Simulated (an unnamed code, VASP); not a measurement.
# Cross-check of Ge (Germanium) between VASP and the unnamed code, part 2 of 2

Aim: how closely do two programs agree when they are given the same cell, functional and k mesh? The cell is taken from a series of runs on this material, whose earlier steps may have relaxed, scaled, displaced or heated it; both programs get it as it stands.

VASP 6.6.1 and the unnamed code.

So far. Step 2 (VASP: single point, r2SCAN, pair 1): The run ends at a pressure of 3.06 GPa.

### 4. Side by side

Known differences besides the potentials themselves: VASP keeps PBE cores, the unnamed code makes them for the functional; the cutoff is 500 eV in the unnamed code and 550 eV in VASP. Total energies have different zeros and are not compared.

The two programs side by side:

```
              quantity  unnamed  VASP  difference
        pressure (GPa)    2.96   3.06       -0.10
gap on the k mesh (eV)   0.521  0.498      +0.023
```

A gap on the mesh is an upper bound, since the band edges may lie between its points.

### 5. VASP: single point, r2SCAN, pair 2

With cell and atoms fixed, the geometry can't cause a difference; cores, projectors, grids and the points listed under the comparison can. The cell compared in this pair holds 46.18 Å³, against 43.93 Å³ for the pair before.

INCAR reads:

```
SYSTEM = Ge
PREC = Accurate
ENCUT = 550
EDIFF = 1E-06
NELM = 120
ISMEAR = -1
SIGMA = 0.02
LREAL = .FALSE.
ALGO = Normal
METAGGA = R2SCAN
LASPH = .TRUE.
NBANDS = 20
LORBIT = 11
LWAVE = .FALSE.
LCHARG = .FALSE.
ISIF = 2
GGA_COMPAT = .FALSE.
EFERMI = MIDGAP
LMIXTAU = .TRUE.
```

POSCAR reads:

```
Ge
1.0
    0.0000000000      2.8289100000      2.8289100000
    2.8854882000      0.0000000000      2.8289100000
    2.8854882000      2.8289100000      0.0000000000
Ge
2
Direct
    0.0000000000      0.0000000000      0.0000000000
    0.2500000000      0.2500000000      0.2500000000
```

KPOINTS reads:

```
Automatic mesh
0
Gamma
8 8 8
0 0 0
```

PAW data sets: Ge_d (PBE family, release 64).

Launch:

```bash
$ mpirun -np 1 vasp_std
```

Numbers of over 12 decimals in the logs are rounded to 6 here.

Output:

```text
[banner, memory and clock lines left out]
running    1 mpi-ranks, on    1 nodes
[...]
[... a notice as in an earlier step ...]

 LDA part: xc-table for (None), standard interpolation
 POSCAR, INCAR and KPOINTS ok, starting setup
[...]
entering main loop
       N       E                     dE             d eps       ncg     rms          rms(c)
DAV:   1     0.169855349050E+03    0.16986E+03   -0.15568E+04  2484   0.398E+03
DAV:   2    -0.284470087920E+01   -0.17270E+03   -0.16860E+03  2364   0.639E+02
DAV:   3    -0.295298007143E+02   -0.26685E+02   -0.26446E+02  2648   0.152E+02
DAV:   4    -0.304134478581E+02   -0.88365E+00   -0.88299E+00  2652   0.325E+01
[...]
DAV:  15    -0.277324525728E+02   -0.82439E-04   -0.29546E-05  2380   0.546E-02    0.199E-03
DAV:  16    -0.277324553152E+02   -0.27424E-05   -0.19099E-06  2032   0.141E-02    0.111E-03
DAV:  17    -0.277324553263E+02   -0.11124E-07   -0.10556E-07  1504   0.435E-03
   1 F= -.27732455E+02 E0= -.27732445E+02  d E =-.214379E-04
```

Hardware: 1 MPI rank of Intel Xeon Platinum 8488C (Sapphire Rapids), shared host.

OUTCAR, selected parts (step 5):

```text
  Total       -0.5268251     -0.0382850     -0.0382850     -0.0000000      0.0000000      0.0000000
  in kB      -18.2763495     -1.3281623     -1.3281623     -0.0000000      0.0000000      0.0000000
  external PRESSURE =      -6.9775580 kB  Pullay stress =       0.0000000 kB

 POSITION                                       TOTAL-FORCE (eV/Angst)
 -----------------------------------------------------------------------------------
      0.00000      0.00000      0.00000         0.000000      0.000000      0.000000
      1.44274      1.41446      1.41446         0.000000      0.000000      0.000000
 -----------------------------------------------------------------------------------
    total drift:                               -0.000000      0.000000      0.000000

  FREE ENERGIE OF THE ION-ELECTRON SYSTEM (eV)
  ---------------------------------------------------
  free  energy   TOTEN  =       -27.7324553263 eV

  energy  without entropy=      -27.7324338885  energy(sigma->0) =      -27.73244461

[... 1 part as in an earlier step ...]

[... 2 further parts left out ...]
[key lines of the parts left out:]
E-fermi :   4.7499
```

The run ends at a pressure of -0.70 GPa.

### 6. The unnamed code: single point, r2SCAN, pair 2

The same cell, functional, mesh and smearing now go to the unnamed code, which takes its cutoff from its data sets.

The cell is taken from a series of runs on this material, whose earlier steps may have relaxed, scaled, displaced or heated it; both programs get it as it stands.

input.yaml reads:

```yaml
crystal:
  lattice:
    - [0.0, 2.82891, 2.82891]
    - [2.8854882, 0.0, 2.82891]
    - [2.8854882, 2.82891, 0.0]
  atoms:
    - { symbol: Ge, position: [0.0, 0.0, 0.0] }
    - { symbol: Ge, position: [0.25, 0.25, 0.25] }
kpoints:
  mp_grid: { grid: [8, 8, 8] }
  band_path:
    path:
      - [0.0, 0.0, 0.0]
      - [0.5, 0.0, 0.5]
      - [0.625, 0.25, 0.625]
      - [0.375, 0.375, 0.75]
      - [0.5, 0.5, 0.5]
      - [0.5, 0.25, 0.75]
    npoints: 1
hamiltonian:
  xc: r2scan
  pseudopotentials: { kind: paw, paw: { folder: soft_1 } }
scf:
  occupations: { method: fermi_dirac, width: 0.02 }
  n_extra_bands: 4
output:
  eigenvalues: true
  forces: true
  stress: true
```

Launch:

```bash
$ dft run input.yaml --threads 3 --pin off --max-ram 92160MiB --backend cuda --events-out ev --progress --plain --runs-dir out --devices 1 --max-vram 13GiB
```

Output:

```text
[...]
GPUs: using 1 of 1 available (devices: 1).
[...]
GPU FFT provider: cuFFT
GPU libraries: cuBLAS 13.8.2, cuFFT 12.4.0, cuSOLVER 12.3.4
Crystal: 2 atoms, lattice volume = 46.184 Å³
Basis set: ecut = 500 eV, 1195 PW (Γ), exchange–correlation on 120×120×120 points (64 copies of the dense FFT grid, shifted against one another)
[...]
--- Band table (eV; the first three rows and the last of 59) ---
  k-point 0: bands = [... 10 lower, -5.0541, 7.9769, 8.1408, 8.1408, 8.3324, 10.7718, 10.7718, 10.8789]
  k-point 1: bands = [... 10 lower, -4.8580, 5.7292, 7.6851, 7.8042, 9.3175, 11.2395, 11.2854, 11.8237]
  k-point 2: bands = [... 10 lower, -4.2897, 3.2859, 7.1058, 7.2538, 8.9668, 11.9241, 11.9376, 14.0739]
  k-point 58: bands = [... 10 lower, -0.9230, -0.9230, 4.1313, 4.1313, 12.5292, 12.5292, 12.9898, 12.9898]
[key lines of the parts left out:]
SCF converged after 6 iterations
Free energy (F): -8605.817423 eV
Fermi energy:    8.243571 eV
P = ⅓ Tr σ = -0.8685 GPa (-8.685 kbar)
```

The job ended after 10 s (1 × NVIDIA H100 80GB HBM3 (shared by up to 6 runs) with 3 threads of AMD EPYC 7R13 (Zen 3), shared host; peak memory 0.93 GiB).

### 7. Differences

The two programs side by side:

```
              quantity  unnamed  VASP  difference
        pressure (GPa)   -0.87  -0.70       -0.17
gap on the k mesh (eV)   0.192  0.156      +0.035
```

A gap on the mesh is an upper bound, since the band edges may lie between its points.

### 8. Summary of results

```json
{
 "difference in gap on the k mesh (single point, r2SCAN, pair 1)": "0.023 eV",
 "difference in gap on the k mesh (single point, r2SCAN, pair 2)": "0.035 eV"
}
```

**Reading.** The difference in gap on the k mesh is 0.035 eV (single point, r2SCAN, pair 2), within the 0.08 eV picked in this series as the mark of a large difference. Such differences can come from data sets, numerical settings and the points named under the comparisons, not from the functional's error against experiment.

[Lines on the potential files, build, host, timing and source positions are cut from VASP's logs without a mark.]

[Logs are printed without paths, hosts, clocks, repeated set-up lines and the standing remarks that a program may print on its own settings, such as how far it seeks lower states.]

[Hosts, paths, dates, database ids (printed as entryN), source tags and the programs' standing remarks are cut or masked in the printed files.]

[VASP runs that did not converge can be left out without a line of their own.]
